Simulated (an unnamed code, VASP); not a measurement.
# ZnIn2Ga2O7 (glassy ZnIn2Ga2O7) in two plane-wave programs

Wanted: the spread between two codes on one cell, functional and k mesh. Of the first pair: The structure shown is the start of the unnamed-code relaxation below; VASP solves that cell, so the two are compared at the walk's first step.

Calculated with the unnamed code; plane waves, with VASP 6.6.1 beside it; LDA.

## (1) Set-up

The cell holds 180 atoms: 30 Ga, 30 In, 105 O and 15 Zn. Its edges and angles: a = 12.506 Å, b = 12.828 Å, c = 12.790 Å, α = 91.0°, β = 90.7°, γ = 89.5°. As first built, before any earlier steps moved the atoms or strained the cell (in the runner's words): 180 atoms (30 Fe, 30 Sc, 105 O, 15 Zn) placed at random at 4.03 g/cm^3, melted at 4500 K for 20 ps at fixed volume with the Morse and Coulomb pair potential with partial charges (Pedone, Malavasi, Menziani, Cormack and Segre, J. Phys. Chem. B 110, 11780 (2006)). Quenched from 4500 K to 300 K at 20 K/ps and fixed volume, held 5 ps. Then Fe was replaced by Ga, Sc was replaced by In (the potential has no terms for the new elements, so the cell is a start for a DFT relaxation).

## (2) the unnamed code: relaxation, LDA

The unnamed code runs on its default PAW (the set named soft_2) files.

The two programs are compared at the cell with which this relaxation starts, whose forces are those of its first step.

Contents of input.yaml:

```yaml
crystal:
  lattice:
    - [12.50605, 0.05511, -0.07763]
    - [0.05511, 12.82744, -0.10748]
    - [-0.07763, -0.10748, 12.78935]
  atoms:
    - { symbol: Ga, position: [0.26491, 0.63098, 0.77752] }
    - { symbol: Ga, position: [0.47284, 0.07713, 0.88517] }
    - { symbol: Ga, position: [0.29943, 0.87533, 0.16117] }
    - { symbol: Ga, position: [0.04524, 0.99561, 0.90611] }
    - { symbol: Ga, position: [0.84932, 0.24696, 0.09039] }
    - { symbol: Ga, position: [0.35434, 0.67375, 0.00436] }
    - { symbol: Ga, position: [0.49516, 0.89169, 0.0275] }
    - { symbol: Ga, position: [0.06149, 0.80206, 0.7345] }
    - { symbol: Ga, position: [0.66113, 0.11758, 0.69074] }
    - { symbol: Ga, position: [0.72438, 0.90923, 0.50509] }
    - { symbol: Ga, position: [0.3199, 0.91808, 0.4018] }
    - { symbol: Ga, position: [0.91113, 0.06445, 0.24016] }
    - { symbol: Ga, position: [0.10987, 0.11491, 0.345] }
    - { symbol: Ga, position: [0.52186, 0.01474, 0.4612] }
    - { symbol: Ga, position: [0.2604, 0.05184, 0.9866] }
    - { symbol: Ga, position: [0.27496, 0.25285, 0.18289] }
    - { symbol: Ga, position: [0.51181, 0.92223, 0.66415] }
    - { symbol: Ga, position: [0.70528, 0.01831, 0.32187] }
    - { symbol: Ga, position: [0.90945, 0.82986, 0.32441] }
    - { symbol: Ga, position: [0.95826, 0.68001, 0.14295] }
    - { symbol: Ga, position: [0.80005, 0.11937, 0.88406] }
    - { symbol: Ga, position: [0.69159, 0.75052, 0.69774] }
    - { symbol: Ga, position: [0.14136, 0.78022, 0.97866] }
    - { symbol: Ga, position: [0.73054, 0.6807, 0.32848] }
    - { symbol: Ga, position: [0.60852, 0.68282, 0.10147] }
    - { symbol: Ga, position: [0.04225, 0.2096, 0.87048] }
    - { symbol: Ga, position: [0.51047, 0.77197, 0.47404] }
    - { symbol: Ga, position: [0.53572, 0.87389, 0.26969] }
    - { symbol: Ga, position: [0.91098, 0.40516, 0.91907] }
    - { symbol: Ga, position: [0.92188, 0.30166, 0.33375] }
[... 144 atom lines left out ...]
    - { symbol: Zn, position: [0.04523, 0.59916, 0.90866] }
    - { symbol: Zn, position: [0.18768, 0.63116, 0.1591] }
    - { symbol: Zn, position: [0.81761, 0.61596, 0.97394] }
    - { symbol: Zn, position: [0.58115, 0.57689, 0.87893] }
    - { symbol: Zn, position: [0.60847, 0.39416, 0.67793] }
    - { symbol: Zn, position: [0.84217, 0.92865, 0.73712] }
kpoints:
  mp_grid: { grid: [1, 1, 1] }
hamiltonian:
  xc: lda
scf:
  occupations: { method: fermi_dirac, width: 0.05 }
output:
  forces: true
  eigenvalues: true
  stress: true
relax:
  f_tol: 0.05
  max_steps: 70
```

The run is started by

```sh
> dft run input.yaml --threads 16 --pin off --max-ram 31232MiB --backend cpu --events-out ev --progress --plain --runs-dir out
```

Numbers of over 12 decimals in the logs are rounded to 6 here.

The log of the run:

```text
Warning: output.stress: scf.convergence.dr2_threshold = 1e-7 eV (the SCF's general default) is looser than the 1.08e-8 eV advised for a printed stress (1e-10 eV for each atom of the cell: 180, of which 108 are counted). What an SCF threshold leaves in a stress goes as its square root, and in the free energy as the threshold itself, and one threshold admits the most on a small cell: [figures from the program's tests c [...]
Engine: dft, aarch64-unknown-linux-gnu
Pseudopotentials: kind: paw
Pseudopotential: Ga, paw, valence charge 13, recommended cutoff 420 eV (normal), Ga.paw
Pseudopotential: In, paw, valence charge 13, recommended cutoff 420 eV (normal), In.paw
Pseudopotential: O, paw, valence charge 6, recommended cutoff 420 eV (normal), O.paw
Pseudopotential: Zn, paw, valence charge 12, recommended cutoff 420 eV (normal), Zn.paw
Functional definition: SPW92
  exchange = slater_x
  correlation = pw_c
Crystal: 180 atoms, lattice volume = 2051.416 Å³
Basis set: ecut = 420 eV, 40117 PW (Γ)
Bands: 975, of which v1, the nominal top of the filled ones, is band 795 counted from 1 (794 counted from 0)
Symmetry: 1 space group operations
Space group: P1 (ITA 1), of the structure as read, at distance tolerance 1.3e-4 Å
k-points: 1
Non-local potential: Ga, projectors of the file, l = 0: 2, l = 1: 2, l = 2: 3, l = 3: 1
Non-local potential: In, projectors of the file, l = 0: 2, l = 1: 2, l = 2: 2, l = 3: 2
Non-local potential: O, projectors of the file, l = 0: 2, l = 1: 2, l = 2: 1
Non-local potential: Zn, projectors of the file, l = 0: 2, l = 1: 2, l = 2: 3, l = 3: 1
PAW form: soft (Blöchl's): semilocal exchange-correlation on the pseudo side does not see the compensation charge
PAW frozen core: Ga, regenerated for the run's functional, and the local potential with it (the file was generated under x = pbe(κ = 0.804, μ = 0.219515), c = pbe(β = 0.066725))
PAW frozen core: In, regenerated for the run's functional, and the local potential with it (the file was generated under x = pbe(κ = 0.804, μ = 0.219515), c = pbe(β = 0.066725))
PAW frozen core: O, regenerated for the run's functional, and the local potential with it (the file was generated under x = pbe(κ = 0.804, μ = 0.219515), c = pbe(β = 0.066725))
PAW frozen core: Zn, regenerated for the run's functional, and the local potential with it (the file was generated under x = pbe(κ = 0.804, μ = 0.219515), c = pbe(β = 0.066725))
PAW one-centre angular grid: Ga, 590 points (default); XC on 64 Gauss nodes
PAW one-centre angular grid: In, 590 points (default); XC on 64 Gauss nodes
PAW one-centre angular grid: O, 110 points (default); XC on 64 Gauss nodes
PAW one-centre angular grid: Zn, 590 points (default); XC on 64 Gauss nodes
Initial density: superposition of atomic densities (neutral atoms: chi_scale 0, normalization atom), corrected by the library's trained network
Initial wavefunctions: pseudopotential atomic-orbital guess
Functional: x = slater, c = lda
SCF iter   1: F=—  HF=-381945.161148 eV  |F-HF|=—  |Δ(HF+E_count)|=         —  Δρ=1.91e-2  dr2=6.26e0  ethr=1.77e-3  ⟨swp⟩=6.0  Hψ=3715  notcnv=0  defer=13
preconditioner: auto → Resta (q_TF=auto, 2.615 Å⁻¹)  ε∞=5.1  [insulator: Δε(μ)=1.170 eV  Ē_g=16.138 eV  σ=0.050 eV  W_gap=1.00  n_scr=618 (ndim 8)  ℏωp=32.7 eV  f_vac=0.059  D(μ)=0.00/eV (n_scr^D=0)  ε∞_Penn≈5.1]
SCF iter   2: F=—  HF=-381943.380236 eV  |F-HF|=—  |Δ(HF+E_count)|=    1.78e0  Δρ=4.64e-3  dr2=2.24e-1  ethr=3.94e-4  ⟨swp⟩=3.0  Hψ=1923  notcnv=0  defer=173
SCF iter   3: F=—  HF=-381943.310641 eV  |F-HF|=—  |Δ(HF+E_count)|=   6.96e-2  Δρ=2.09e-3  dr2=6.53e-2  ethr=1.41e-5  ⟨swp⟩=2.0  Hψ=1340  notcnv=0  defer=173
SCF iter   4: F=—  HF=-381943.293047 eV  |F-HF|=—  |Δ(HF+E_count)|=   1.76e-2  Δρ=7.19e-4  dr2=7.94e-3  ethr=4.11e-6  ⟨swp⟩=2.0  Hψ=1495  notcnv=0  defer=173
[...]
- { symbol: O, position: [0.594818, 0.240472, 0.636023] }
    - { symbol: O, position: [0.733314, 0.222016, 0.802592] }
    - { symbol: O, position: [0.357125, 0.213823, 0.308815] }
    - { symbol: O, position: [0.631570, 0.967770, 0.202288] }
    - { symbol: O, position: [0.046388, 0.745845, 0.860702] }
    - { symbol: O, position: [0.255411, 0.767055, 0.081118] }
    - { symbol: O, position: [0.558166, 0.183156, 0.171584] }
    - { symbol: O, position: [0.838692, 0.931258, 0.250654] }
    - { symbol: O, position: [0.277016, 0.554894, 0.062533] }
    - { symbol: O, position: [0.228666, 0.821598, 0.480053] }
    - { symbol: O, position: [0.269147, 0.132648, 0.626031] }
    - { symbol: O, position: [0.048507, 0.574385, 0.220194] }
    - { symbol: O, position: [0.789624, 0.553516, 0.393018] }
    - { symbol: O, position: [0.756376, 0.331061, 0.173203] }
    - { symbol: O, position: [0.605850, 0.655140, 0.418047] }
    - { symbol: O, position: [0.169448, 0.533452, 0.835211] }
    - { symbol: O, position: [0.377091, 0.719406, 0.724096] }
    - { symbol: O, position: [0.970241, 0.716204, 0.651307] }
    - { symbol: O, position: [0.742251, 0.190928, 0.0046413] }
    - { symbol: O, position: [0.938631, 0.106414, 0.877495] }
    - { symbol: O, position: [0.784570, 0.977303, 0.00278691] }
    - { symbol: O, position: [0.432789, 0.989686, 0.332282] }
    - { symbol: O, position: [0.162682, 0.179834, 0.234910] }
    - { symbol: O, position: [0.877345, 0.540019, 0.107223] }
[...]
- { symbol: O, position: [0.367711, 0.325211, 0.491910] }
    - { symbol: O, position: [0.602572, 0.119834, 0.377450] }
    - { symbol: O, position: [0.790511, 0.788957, 0.423818] }
    - { symbol: O, position: [0.353774, 0.520225, 0.719115] }
    - { symbol: O, position: [0.576405, 0.0049517, 0.972630] }
    - { symbol: O, position: [0.765835, 0.119492, 0.235772] }
    - { symbol: O, position: [0.388235, 0.964972, 0.950000] }
    - { symbol: O, position: [0.860217, 0.750945, 0.041175] }
    - { symbol: Zn, position: [0.040794, 0.380828, 0.524614] }
    - { symbol: Zn, position: [0.569985, 0.236492, 0.488323] }
    - { symbol: Zn, position: [0.916211, 0.823251, 0.911320] }
    - { symbol: Zn, position: [0.874091, 0.761306, 0.547849] }
    - { symbol: Zn, position: [0.468808, 0.115543, 0.267745] }
    - { symbol: Zn, position: [0.420952, 0.432898, 0.830935] }
    - { symbol: Zn, position: [0.292654, 0.259304, 0.850807] }
    - { symbol: Zn, position: [0.291177, 0.800301, 0.617947] }
    - { symbol: Zn, position: [0.076596, 0.925605, 0.149634] }
    - { symbol: Zn, position: [0.043258, 0.605612, 0.910136] }
    - { symbol: Zn, position: [0.184879, 0.634677, 0.155604] }
    - { symbol: Zn, position: [0.796590, 0.650257, 0.937981] }
    - { symbol: Zn, position: [0.577193, 0.579240, 0.876323] }
    - { symbol: Zn, position: [0.611437, 0.389453, 0.678635] }
    - { symbol: Zn, position: [0.873734, 0.990446, 0.693670] }
```

Run time: 10 min. Hardware: 16 threads of Arm Neoverse V1, shared host; peak memory 4.9 GiB.

The column dr2 measures how far the density is from self-consistency, as an energy; F and HF (Harris–Foulkes) agree once it is small.

## (3) VASP: single point, LDA, start cell, pair 1

The same cell, functional (in two slightly different forms), mesh and smearing now go to VASP, with its own data sets.

Lines of VASP's logs that name or quote its potential files are left out.

Contents of INCAR:

```
SYSTEM = ZnIn2Ga2O7
PREC = Accurate
ENCUT = 520
EDIFF = 1E-06
NELM = 120
ISMEAR = -1
SIGMA = 0.05
LREAL = Auto
ALGO = Normal
GGA = PW92
NBANDS = 922
LORBIT = 11
LWAVE = .FALSE.
LCHARG = .FALSE.
ISIF = 2
LASPH = .TRUE.
GGA_COMPAT = .FALSE.
EFERMI = MIDGAP
```

Contents of POSCAR:

```
ZnIn2Ga2O7
1.0
   12.5060500000      0.0551100000     -0.0776300000
    0.0551100000     12.8274400000     -0.1074800000
   -0.0776300000     -0.1074800000     12.7893500000
Ga In O Zn
30 30 105 15
Direct
    0.2649106288      0.6309808260      0.7775205801
    0.4728403775      0.0771299837      0.8851737210
    0.2994288426      0.8753282601      0.1611672949
    0.0452399567      0.9956074797      0.9061070242
    0.8493174984      0.2469635113      0.0903936600
    0.3543411441      0.6737463233      0.0043568874
    0.4951598428      0.8916874446      0.0274977090
    0.0614916626      0.8020583425      0.7345000980
    0.6611314345      0.1175765516      0.6907435297
    0.7243776006      0.9092279124      0.5050887847
    0.3199008855      0.9180831199      0.4018038039
    0.9111263513      0.0644477736      0.2401574424
    0.1098707648      0.1149118793      0.3449964225
    0.5218586829      0.0147426571      0.4612037696
    0.2603965980      0.0518411645      0.9866010764
    0.2749599682      0.2528488756      0.1828882109
    0.5118109869      0.9222321051      0.6641505154
    0.7052808805      0.0183065870      0.3218708180
    0.9094518657      0.8298575321      0.3244100627
    0.9582579819      0.6800074682      0.1429530641
    0.8000488512      0.1193712815      0.8840588316
    0.6915936171      0.7505222776      0.6977410538
    0.1413616303      0.7802177201      0.9786605030
    0.7305413513      0.6807005241      0.3284821838
    0.6085172140      0.6828229607      0.1014695042
    0.0422535108      0.2095999584      0.8704827019
    0.5104694602      0.7719715039      0.4740427967
    0.5357227676      0.8738892727      0.2696864014
    0.9109765858      0.4051609183      0.9190667085
    0.9218805787      0.3016632291      0.3337533458
[... 144 atom lines left out ...]
    0.0452276999      0.5991585691      0.9086629570
    0.1876825918      0.6311592226      0.1591016582
    0.8176091864      0.6159624022      0.9739411808
    0.5811538179      0.5768913990      0.8789281127
    0.6084739614      0.3941574507      0.6779312378
    0.8421719645      0.9286508914      0.7371202764
```

Contents of KPOINTS:

```
Automatic mesh
0
Gamma
1 1 1
0 0 0
```

PAW data sets: Ga_d, In_d, O and Zn (LDA family, release 64).

The run is started by

```sh
> export OMP_NUM_THREADS=3
> mpirun -np 1 vasp_gam
```

The log of the run:

```text
[banner, memory and clock lines left out]
running    1 mpi-ranks, on    1 nodes
[...]
Offloading initialized ...    1 GPUs detected
[...]
|                                                                             |
|               ----> ADVICE to this user running VASP <----                  |
|                                                                             |
|     You enforced a specific xc type in the INCAR file but a different       |
|     [... a line on the potential file left out ...]
|     I HOPE YOU KNOW WHAT YOU ARE DOING!                                     |
|                                                                             |

 LDA part: xc-table for (Slater(with rela. corr.)+PW92), standard interpolation
 POSCAR, INCAR and KPOINTS ok, starting setup
[...]
entering main loop
       N       E                     dE             d eps       ncg     rms          rms(c)
DAV:   1     0.437903758405E+05    0.43790E+05   -0.59972E+05  1844   0.327E+03
DAV:   2     0.110896870231E+05   -0.32701E+05   -0.31094E+05  1844   0.100E+03
DAV:   3     0.775160331296E+03   -0.10315E+05   -0.97576E+04  2164   0.415E+02
DAV:   4    -0.109141318042E+04   -0.18666E+04   -0.18085E+04  2112   0.184E+02
[...]
DAV:  22    -0.112243495677E+04   -0.51950E-07   -0.64289E-05  3416   0.186E-02    0.374E-02
DAV:  23    -0.112243495634E+04    0.42174E-06   -0.20386E-05  2512   0.134E-02    0.200E-02
DAV:  24    -0.112243495555E+04    0.79311E-06   -0.21648E-06  1208   0.149E-02
   1 F= -.11224350E+04 E0= -.11224349E+04  d E =-.141159E-04
```

From OUTCAR (step 3):

```text
  Total       90.7555433     87.0963205     93.4851786      1.3109409     -1.7404402     -0.4747826
  in kB       70.8810420     68.0231502     73.0129161      1.0238587     -1.3593023     -0.3708103
  external PRESSURE =      70.6390361 kB  Pullay stress =       0.0000000 kB

  FREE ENERGIE OF THE ION-ELECTRON SYSTEM (eV)
  ---------------------------------------------------
  free  energy   TOTEN  =     -1122.4349555502 eV

  energy  without entropy=    -1122.4349414343  energy(sigma->0) =    -1122.43494849

[... 3 further parts left out ...]
[key lines of the parts left out:]
E-fermi :   5.1225
```

The run ends at a pressure of 7.06 GPa, with forces up to 0.48 eV/Å.

## (4) Differences

Known differences besides the potentials themselves: the two LDA forms differ slightly; the cutoff is 420 eV in the unnamed code and 520 eV in VASP (PREC = Accurate, projectors in real space); VASP's log shows a relativistic correction to its local exchange, the unnamed code's none. Total energies have different zeros and are not compared.

Forces on 8 of the 180 atoms, those with the largest forces and the largest differences (eV/Å; atoms numbered as in POSCAR):

```tsv
atom	unnamed code x, y, z	VASP x, y, z
O72	0.124, 0.275, 0.052	0.148, 0.352, 0.004
O94	0.280, 0.140, -0.086	0.317, 0.173, -0.111
O109	-0.336, -0.009, -0.074	-0.425, -0.051, -0.106
O110	-0.203, 0.083, 0.279	-0.302, 0.067, 0.365
O112	0.238, 0.022, 0.040	0.346, 0.075, 0.059
O130	-0.036, -0.238, -0.242	-0.012, -0.276, -0.328
O144	-0.156, 0.309, -0.034	-0.180, 0.392, 0.001
O147	0.126, -0.302, 0.026	0.206, -0.383, 0.011
```

The forces differ by 32 meV/Å r.m.s., which is 28.1 % of the r.m.s. force of 0.113 eV/Å (both taken over all components).

## (5) the unnamed code: relaxation, LDA

This run makes the geometry at which the two programs are then compared.

The structure compared here is the end of the unnamed-code relaxation.

This is the run of step 2 again, met here at its other cell.

(Part 1 of 2 ends here.)

[Lines on the potential files, build, host, timing and source positions are cut from VASP's logs without a mark.]

[Logs are printed without paths, hosts, clocks, repeated set-up lines and the standing remarks that a program may print on its own settings, such as how far it seeks lower states.]

[Hosts, paths, dates, database ids (printed as entryN), source tags and the programs' standing remarks are cut or masked in the printed files.]

[VASP runs that did not converge can be left out without a line of their own.]
